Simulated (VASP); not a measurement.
# BaAs2Ru2: input slips in a relaxation and what they do

Aim: see how common mistakes in a VASP relaxation show up, on BaAs2Ru2. The starting structure is a computed structure from the Materials Project. The first relaxation on each setting starts from this cell expanded by 3 % in volume.

Program: VASP 6.6.1. Level of theory: Kohn-Sham DFT with plane waves and PAW; PBEsol. Results are calculated unless marked as measured.

## Step 1: Starting point

It takes space group I4/mmm (No. 139, tetragonal). Conventional cell: a = 4.171 Å, b = 4.171 Å, c = 12.425 Å, α = 90.00°, β = 90.00°, γ = 90.00°. Nearest to Ba lie 8 As at 3.50 Å and 8 Ru at 3.74 Å. Nearest to Ru lie 4 As at 2.42 Å and 4 Ru at 2.95 Å and 4 Ba at 3.74 Å. Nearest to As lie 4 Ru at 2.42 Å and 4 Ba at 3.50 Å. Farther neighbours are not listed.

Coordinates:

```xyz
5
Lattice="-4.1712 0.0000 0.0000 0.0000 4.1712 0.0000 2.0856 -2.0856 -6.2125" Properties=species:S:1:pos:R:3 pbc="T T T"
Ba    0.0000    0.0000    0.0000
Ru    0.0000    2.0856   -3.1062
Ru   -2.0856    0.0000   -3.1062
As   -2.0856    2.0856   -1.8807
As    0.0000    0.0000   -4.3317
```

## Step 2: Reference relaxation

This run starts from the cell of an earlier relaxation, which isn't shown; the restart sets up the plane waves anew.

INCAR reads:

```
SYSTEM = BaAs2Ru2
PREC = Accurate
ENCUT = 450
EDIFF = 1E-06
NELM = 100
ISMEAR = 1
SIGMA = 0.15
LREAL = .FALSE.
ALGO = Normal
GGA = PS
NBANDS = 30
LASPH = .TRUE.
LORBIT = 11
LWAVE = .FALSE.
LCHARG = .FALSE.
KPAR = 8
IBRION = 2
NSW = 50
ISIF = 3
EDIFFG = -0.006
```

POSCAR reads:

```
BaAs2Ru2
1.0
   -4.1490182394      0.0000000000      0.0000000000
    0.0000000000      4.1490182394      0.0000000000
    2.0745091197     -2.0745091197     -6.0621932097
Ba Ru As
1 2 2
Direct
    0.0000000000      0.0000000000      0.0000000000
    0.2500000000      0.7500000000      0.5000000000
    0.7500000000      0.2500000000      0.5000000000
    0.6486403847      0.6486403847      0.2972807694
    0.3513596153      0.3513596153      0.7027192306
```

KPOINTS reads:

```
Automatic mesh
0
Gamma
8 8 8
0 0 0
```

The projector-augmented-wave data sets are Ba_sv, Ru_pv and As (PBE family, release 64).

Started as:

```bash
$ mpirun -np 8 vasp_std
```

Output:

```text
[banner, memory and clock lines left out]
running    8 mpi-ranks, on    1 nodes
 distrk:  each k-point on    1 cores,    8 groups
 distr:  one band on    1 cores,    1 groups

 POSCAR found type information on POSCAR BaRuAs
 POSCAR found :  3 types and       5 ions
|                                                                             |
|           W    W    AA    RRRRR   N    N  II  N    N   GGGG   !!!           |
|           W    W   A  A   R    R  NN   N  II  NN   N  G    G  !!!           |
|           W    W  A    A  R    R  N N  N  II  N N  N  G       !!!           |
|           W WW W  AAAAAA  RRRRR   N  N N  II  N  N N  G  GGG   !            |
|           WW  WW  A    A  R   R   N   NN  II  N   NN  G    G                |
|           W    W  A    A  R    R  N    N  II  N    N   GGGG   !!!           |
|                                                                             |
|     For optimal performance we recommend to set                             |
|       NCORE = 2 up to number-of-cores-per-socket                            |
|     NCORE specifies how many cores store one orbital (NPAR=cpu/NCORE).      |
|     This setting can greatly improve the performance of VASP for DFT.       |
|     The default, NCORE=1 might be grossly inefficient on modern             |
|     multi-core architectures or massively parallel machines. Do your        |
|     Unfortunately you need to use the default for GW and RPA                |
|     calculations (for HF NCORE is supported but not extensively tested      |
|     yet).                                                                   |
|                                                                             |

|                                                                             |
|               ----> ADVICE to this user running VASP <----                  |
|                                                                             |
|     You enforced a specific xc type in the INCAR file but a different       |
|     [... a line on the potential file left out ...]
|     I HOPE YOU KNOW WHAT YOU ARE DOING!                                     |
|                                                                             |

 LDA part: xc-table for (Slater+PW92), standard interpolation
 POSCAR, INCAR and KPOINTS ok, starting setup
 FFT: planning ... GRIDC
 FFT: planning ... GRID_SOFT
 FFT: planning ... GRID
 WAVECAR not read
 entering main loop
       N       E                     dE             d eps       ncg     rms          rms(c)
DAV:   1     0.384122166757E+03    0.38412E+03   -0.24153E+04  3868   0.137E+03
DAV:   2    -0.169722436795E+02   -0.40109E+03   -0.38387E+03  4106   0.370E+02
DAV:   3    -0.368153398290E+02   -0.19843E+02   -0.19232E+02  4638   0.748E+01
DAV:   4    -0.372597953649E+02   -0.44446E+00   -0.44316E+00  4668   0.960E+00
DAV:   5    -0.372708959904E+02   -0.11101E-01   -0.11098E-01  4734   0.138E+00    0.190E+01
DAV:   6    -0.365321116237E+02    0.73878E+00   -0.78032E+00  4038   0.185E+01    0.554E+00
DAV:   7    -0.361728317459E+02    0.35928E+00   -0.22675E+00  3990   0.106E+01    0.551E+00
DAV:   8    -0.360757715661E+02    0.97060E-01   -0.32916E-01  4142   0.391E+00    0.925E-01
DAV:   9    -0.360737344679E+02    0.20371E-02   -0.33681E-02  4506   0.955E-01    0.221E-01
DAV:  10    -0.360733179192E+02    0.41655E-03   -0.37053E-03  4140   0.414E-01    0.547E-02
DAV:  11    -0.360733358255E+02   -0.17906E-04   -0.20692E-04  4320   0.840E-02    0.282E-02
DAV:  12    -0.360733437241E+02   -0.78986E-05   -0.38830E-05  4238   0.338E-02    0.170E-02
DAV:  13    -0.360733408869E+02    0.28371E-05   -0.98521E-06  3670   0.217E-02    0.273E-03
DAV:  14    -0.360733407354E+02    0.15154E-06   -0.13853E-06  2822   0.567E-03
   1 F= -.36073341E+02 E0= -.36072923E+02  d E =-.360733E+02
 curvature:   0.00 expect dE= 0.000E+00 dE for cont linesearch  0.000E+00
 trial: gam= 0.00000 g(F)=  0.321E-05 g(S)=  0.238E-05 ort = 0.000E+00 (trialstep = 0.100E+01)
 search vector abs. value=  0.559E-05
 reached required accuracy - stopping structural energy minimisation
```

Wall time 14 s (8 MPI ranks of Intel Xeon 6975P-C (Granite Rapids), shared host); peak memory 2.5 GiB; 1.7 min of CPU time.

Lines that name or quote the potential files are left out of all logs, and their timing lines are given in words.

Parts of OUTCAR (step 2):

```text
ion  position               nearest neighbor table
   1  0.000  0.000  0.000-   4 3.44   5 3.44   4 3.44   4 3.44   5 3.44   5 3.44   4 3.44   5 3.44
                             3 3.67   2 3.67   3 3.67   2 3.67   3 3.67   3 3.67   2 3.67   2 3.67
   2  0.250  0.750  0.500-   5 2.41   4 2.41   5 2.41   4 2.41   3 2.93   3 2.93   3 2.93   3 2.93
                             1 3.67   1 3.67   1 3.67   1 3.67
   3  0.750  0.250  0.500-   5 2.41   4 2.41   5 2.41   4 2.41   2 2.93   2 2.93   2 2.93   2 2.93
                             1 3.67   1 3.67   1 3.67   1 3.67
   4  0.649  0.649  0.297-   2 2.41   3 2.41   2 2.41   3 2.41   1 3.44   1 3.44   1 3.44   1 3.44

  LATTYP: Found a body centered tetragonal cell.
 ALAT       =     4.1490182394
 C/A-ratio  =     2.9222302048

 Subroutine GETGRP returns: Found 16 space group operations
 (whereof 16 operations were pure point group operations)

The static configuration has the point symmetry D_4h.

 Found     59 irreducible k-points:

   k-points           NKPTS =     59   k-points in BZ     NKDIM =     59   number of bands    NBANDS=     30

   dimension x,y,z NGX =    30 NGY =   30 NGZ =   48
   dimension x,y,z NGXF=    60 NGYF=   60 NGZF=   96

   ENCUT  =  450.0 eV  33.07 Ry    5.75 a.u.   7.18  7.18 11.65*2*pi/ulx,y,z

   NELECT =      48.0000    total number of electrons

 k-points in reciprocal lattice and weights: Automatic mesh
   0.00000000  0.00000000  0.00000000       0.002
   0.12500000  0.00000000  0.00000000       0.016
   0.25000000  0.00000000  0.00000000       0.016
   0.37500000  0.00000000  0.00000000       0.016
   0.50000000  0.00000000  0.00000000       0.008
   0.12500000  0.12500000  0.00000000       0.016
   0.25000000  0.12500000  0.00000000       0.031
   0.37500000  0.12500000  0.00000000       0.031
   0.50000000  0.12500000  0.00000000       0.031
[...]
0.12500000  0.12500000  0.37500000       0.008
   0.00000000  0.00000000  0.50000000       0.002

 average (electrostatic) potential at core
       1 -33.2426       2 -72.4711       3 -72.4711       4 -47.8142       5 -47.8142

 E-fermi :   6.6283

 k-point     1 :       0.0000    0.0000    0.0000
  band No.  band energies     occupation
    ...
     20       5.4912      2.00000
     21       5.6090      2.00000
     22       6.4395      2.07057
     23       6.5034      1.99579
     24       6.5034      1.99579
     25       6.9729     -0.00546
     26       7.8508     -0.00000
     27       9.0410     -0.00000
     28       9.8250      0.00000
     29       9.8250      0.00000
    ...

 k-point     2 :       0.1250    0.0000    0.0000
  band No.  band energies     occupation
    ...
     20       5.3965      2.00000
     21       5.6660      2.00000
     22       6.2429      2.00169
     23       6.3389      2.01994
     24       6.3389      2.01995
     25       7.0749     -0.00021
     26       7.8980     -0.00000
     27       9.0356     -0.00000
     28       9.3370     -0.00000
     29       9.9734      0.00000
    ...

 k-point     3 :       0.2500    0.0000    0.0000
  band No.  band energies     occupation
    ...
     20       5.1959      2.00000
     21       5.6676      2.00000
     22       5.7573      2.00000
     23       5.8746      2.00000
     24       6.0251      2.00000
     25       7.1000     -0.00008
     26       8.0531     -0.00000
     27       8.7752     -0.00000
     28       9.4638     -0.00000
     29       9.9314      0.00000
    ...

  Total       -0.0075684     -0.0075684     -0.0114984      0.0000000     -0.0000000     -0.0000000
  in kB       -0.1161972     -0.1161972     -0.1765330      0.0000000     -0.0000000     -0.0000000
  external PRESSURE =      -0.1363091 kB  Pullay stress =       0.0000000 kB

  energy-cutoff  :      450.00
  volume of cell :      104.36
      direct lattice vectors                 reciprocal lattice vectors
    -4.149018239  0.000000000  0.000000000    -0.241020873  0.000000000 -0.082478401
     0.000000000  4.149018239  0.000000000     0.000000000  0.241020873 -0.082478401
     2.074509120 -2.074509120 -6.062193210     0.000000000  0.000000000 -0.164956801

 POSITION                                       TOTAL-FORCE (eV/Angst)
 -----------------------------------------------------------------------------------
      0.00000      0.00000      0.00000        -0.000000      0.000000      0.000000
      0.00000      2.07451     -3.03110         0.000000      0.000000      0.000000
     -2.07451      0.00000     -3.03110        -0.000000     -0.000000     -0.000000
     -2.07451      2.07451     -1.80217        -0.000000      0.000000      0.005767
      0.00000     -0.00000     -4.26002        -0.000000      0.000000     -0.005767
 -----------------------------------------------------------------------------------
    total drift:                                0.000000      0.000000     -0.000000

  FREE ENERGIE OF THE ION-ELECTRON SYSTEM (eV)
  ---------------------------------------------------
  free  energy   TOTEN  =       -36.0733407354 eV

  energy  without entropy=      -36.0720884497  energy(sigma->0) =      -36.07292331

 reached required accuracy - stopping structural energy minimisation

 total charge
# of ion       s       p       d       tot
------------------------------------------
    1        2.004   5.580   0.353   7.937
    2        0.318   6.242   6.205  12.764
    3        0.318   6.242   6.205  12.764
    4        1.210   1.557   0.103   2.870
    5        1.210   1.557   0.103   2.870
--------------------------------------------------
tot          5.058  21.179  12.968  39.205

[... 3 further parts left out ...]
```

CONTCAR:

```
BaAs2Ru2
   1.00000000000000
    -4.1490182394000001    0.0000000000000000    0.0000000000000000
     0.0000000000000000    4.1490182394000001    0.0000000000000000
     2.0745091197000001   -2.0745091197000001   -6.0621932097000002
  Ba              Ru              As
     1     2     2
Direct
     0.0000000000000000    0.0000000000000000    0.0000000000000000
     0.2500000000000000    0.7500000000000000    0.5000000000000000
     0.7500000000000000    0.2500000000000000    0.5000000000000000
     0.6486403847000020    0.6486403847000020    0.2972807693999968
     0.3513596152999980    0.3513596152999980    0.7027192306000032
```

The PAW data sets were made with PBE, which is usual practice but a small mismatch for other functionals. The run keeps the 16 symmetry operations of its start, so it cannot find a distortion of lower symmetry.

The reference relaxation ends at 20.871 Å³ an atom.

## Step 3: Relaxation with a loose energy criterion for the relaxation

A slip made on purpose: a loose energy criterion for the relaxation. Against step 2 the input has EDIFFG = 0.1 (also changed: NELM).

INCAR, as its differences from that of step 2:

```diff
@@ -4,3 +4,3 @@
 EDIFF = 1E-06
-NELM = 100
+NELM = 60
 ISMEAR = 1
@@ -19,2 +19,2 @@
 ISIF = 3
-EDIFFG = -0.006
+EDIFFG = 0.1
```

POSCAR reads:

```
BaAs2Ru2
1.0
   -4.2125114744      0.0000000000      0.0000000000
    0.0000000000      4.2125114744      0.0000000000
    2.1062557372     -2.1062557372     -6.2739732933
Ba Ru As
1 2 2
Direct
    0.0000000000      0.0000000000      0.0000000000
    0.2500000000      0.7500000000      0.5000000000
    0.7500000000      0.2500000000      0.5000000000
    0.6513672600      0.6513672600      0.3027345200
    0.3486327400      0.3486327400      0.6972654800
```

KPOINTS is that of step 2.

Started as:

```bash
$ mpirun -np 8 vasp_std
```

Output:

```text
[banner, memory and clock lines left out]
running    8 mpi-ranks, on    1 nodes
[...]
[... a notice as in an earlier step ...]

 [... a notice as in an earlier step ...]

 LDA part: xc-table for (Slater+PW92), standard interpolation
 POSCAR, INCAR and KPOINTS ok, starting setup
[...]
entering main loop
       N       E                     dE             d eps       ncg     rms          rms(c)
DAV:   1     0.369854057731E+03    0.36985E+03   -0.24114E+04  4004   0.135E+03
DAV:   2    -0.166075129547E+02   -0.38646E+03   -0.36970E+03  4130   0.360E+02
DAV:   3    -0.366739099094E+02   -0.20066E+02   -0.19425E+02  4740   0.730E+01
DAV:   4    -0.371194896279E+02   -0.44558E+00   -0.44384E+00  4510   0.940E+00
[...]
DAV:  12    -0.359614433872E+02   -0.10119E-04   -0.43966E-05  4186   0.342E-02    0.186E-02
DAV:  13    -0.359614399902E+02    0.33970E-05   -0.12169E-05  3696   0.234E-02    0.297E-03
DAV:  14    -0.359614399524E+02    0.37717E-07   -0.12393E-06  2756   0.539E-03
[...]
DAV:  11    -0.358300897433E+02    0.14643E-05   -0.30274E-06  3668   0.109E-02    0.350E-03
DAV:  12    -0.358300894848E+02    0.25857E-06   -0.37864E-07  2316   0.363E-03
   2 F= -.35830089E+02 E0= -.35829975E+02  d E =0.131350E+00
 trial-energy change:    0.131350  1 .order    0.163764   -0.445131    0.772660
 step:   0.4040(harm=  0.3655)  dis= 0.00590  next Energy=   -36.053488 (dE=-0.920E-01)
[...]
N       E                     dE             d eps       ncg     rms          rms(c)
DAV:   1    -0.398925235517E+02   -0.40624E+01   -0.64075E+01  3780   0.689E+01    0.147E+01
DAV:   2    -0.377689747997E+02    0.21235E+01   -0.32420E+01  3966   0.423E+01    0.847E+00
DAV:   3    -0.361091403927E+02    0.16598E+01   -0.67072E+00  3976   0.158E+01    0.293E+00
DAV:   4    -0.360662241273E+02    0.42916E-01   -0.46858E-01  4212   0.310E+00    0.135E+00
[...]
DAV:   8    -0.360558743299E+02   -0.17947E-04   -0.89663E-05  4528   0.539E-02    0.215E-02
DAV:   9    -0.360558723559E+02    0.19740E-05   -0.23056E-05  4128   0.206E-02    0.358E-03
DAV:  10    -0.360558725330E+02   -0.17715E-06   -0.11064E-06  2852   0.510E-03
   3 F= -.36055873E+02 E0= -.36055392E+02  d E =-.944326E-01
[...]
reached required accuracy - stopping structural energy minimisation
```

Elapsed: 32 s, on 8 MPI ranks; peak memory 2.8 GiB.

OUTCAR, selected parts (step 3):

```text
  Total        0.0118815      0.0118815     -0.5726197      0.0000000      0.0000000     -0.0000000
  in kB        0.1789651      0.1789651     -8.6251093      0.0000000      0.0000000     -0.0000000
  external PRESSURE =      -2.7557264 kB  Pullay stress =       0.0000000 kB

 POSITION                                       TOTAL-FORCE (eV/Angst)
 -----------------------------------------------------------------------------------
     -0.00000     -0.00000     -0.00000         0.000000      0.000000      0.000000
      0.00000      2.07280     -3.09463         0.000000      0.000000      0.000000
     -2.07280      0.00000     -3.09463        -0.000000     -0.000000     -0.000000
     -2.07280      2.07280     -1.87922         0.000000     -0.000000      0.350051
      0.00000      0.00000     -4.31004        -0.000000      0.000000     -0.350051
 -----------------------------------------------------------------------------------
    total drift:                                0.000000      0.000000     -0.000000

  FREE ENERGIE OF THE ION-ELECTRON SYSTEM (eV)
  ---------------------------------------------------
  free  energy   TOTEN  =       -36.0558725330 eV

  energy  without entropy=      -36.0544305400  energy(sigma->0) =      -36.05539187

[... 2 parts as in an earlier step ...]

[... 2 further parts left out ...]
[key lines of the parts left out:]
E-fermi :   6.4710
```

With a loose energy criterion for the relaxation the cell ends at 21.274 Å³ an atom, +1.93 % from the reference, a by -0.1 % and c by +2.1 %.

## Step 4: Relaxation with too few ionic steps

A slip made on purpose: too few ionic steps. Against step 2 the input has NSW = 2 (also changed: NELM).

INCAR, as its differences from that of step 3:

```diff
@@ -17,4 +17,4 @@
 IBRION = 2
-NSW = 50
+NSW = 2
 ISIF = 3
-EDIFFG = 0.1
+EDIFFG = -0.006
```

POSCAR is that of step 3.

KPOINTS is that of step 3.

Started as:

```bash
$ mpirun -np 8 vasp_std
```

Output:

```text
[... set-up lines as in an earlier step ...]
 entering main loop
       N       E                     dE             d eps       ncg     rms          rms(c)
[... 14 cycles as in an earlier step ...]
   1 F= -.35961440E+02 E0= -.35960656E+02  d E =-.359614E+02
[...]
N       E                     dE             d eps       ncg     rms          rms(c)
[... 12 cycles as in an earlier step ...]
   2 F= -.35830089E+02 E0= -.35829975E+02  d E =0.131350E+00
 trial-energy change:    0.131350  1 .order    0.163764   -0.445131    0.772660
 step:   0.4040(harm=  0.3655)  dis= 0.00590  next Energy=   -36.053488 (dE=-0.920E-01)
```

Run time: 23 s. Hardware: 8 MPI ranks; peak memory 2.7 GiB.

OUTCAR, selected parts (step 4):

```text
  Total        7.3185893      7.3185893      4.5223356      0.0000000     -0.0000000     -0.0000000
  in kB      118.0651434    118.0651434     72.9553435      0.0000000     -0.0000000     -0.0000000
  external PRESSURE =     103.0285435 kB  Pullay stress =       0.0000000 kB

 POSITION                                       TOTAL-FORCE (eV/Angst)
 -----------------------------------------------------------------------------------
     -0.00000     -0.00000     -0.00000         0.000000      0.000000      0.000000
      0.00000      2.02343     -3.03214        -0.000000      0.000000      0.000000
     -2.02343      0.00000     -3.03214         0.000000     -0.000000      0.000000
     -2.02343      2.02343     -1.84997         0.000000     -0.000000      1.573706
      0.00000      0.00000     -4.21430        -0.000000      0.000000     -1.573706
 -----------------------------------------------------------------------------------
    total drift:                                0.000000      0.000000     -0.000000

  FREE ENERGIE OF THE ION-ELECTRON SYSTEM (eV)
  ---------------------------------------------------
  free  energy   TOTEN  =       -35.8300894848 eV

  energy  without entropy=      -35.8297449526  energy(sigma->0) =      -35.82997464

[... 1 part as in an earlier step ...]

[... 2 further parts left out ...]
[key lines of the parts left out:]
E-fermi :   7.1758
```

The relaxation used up its 2 ionic steps (NSW) before forces and stress met EDIFFG.

(Part 1 of 2 ends here.)

[Lines on the potential files, build, host, timing and source positions are cut from VASP's logs without a mark.]

[Logs are printed without paths, hosts, clocks, repeated set-up lines and the standing remarks that a program may print on its own settings, such as how far it seeks lower states.]

[Hosts, paths, dates, database ids (printed as entryN), source tags and the programs' standing remarks are cut or masked in the printed files.]
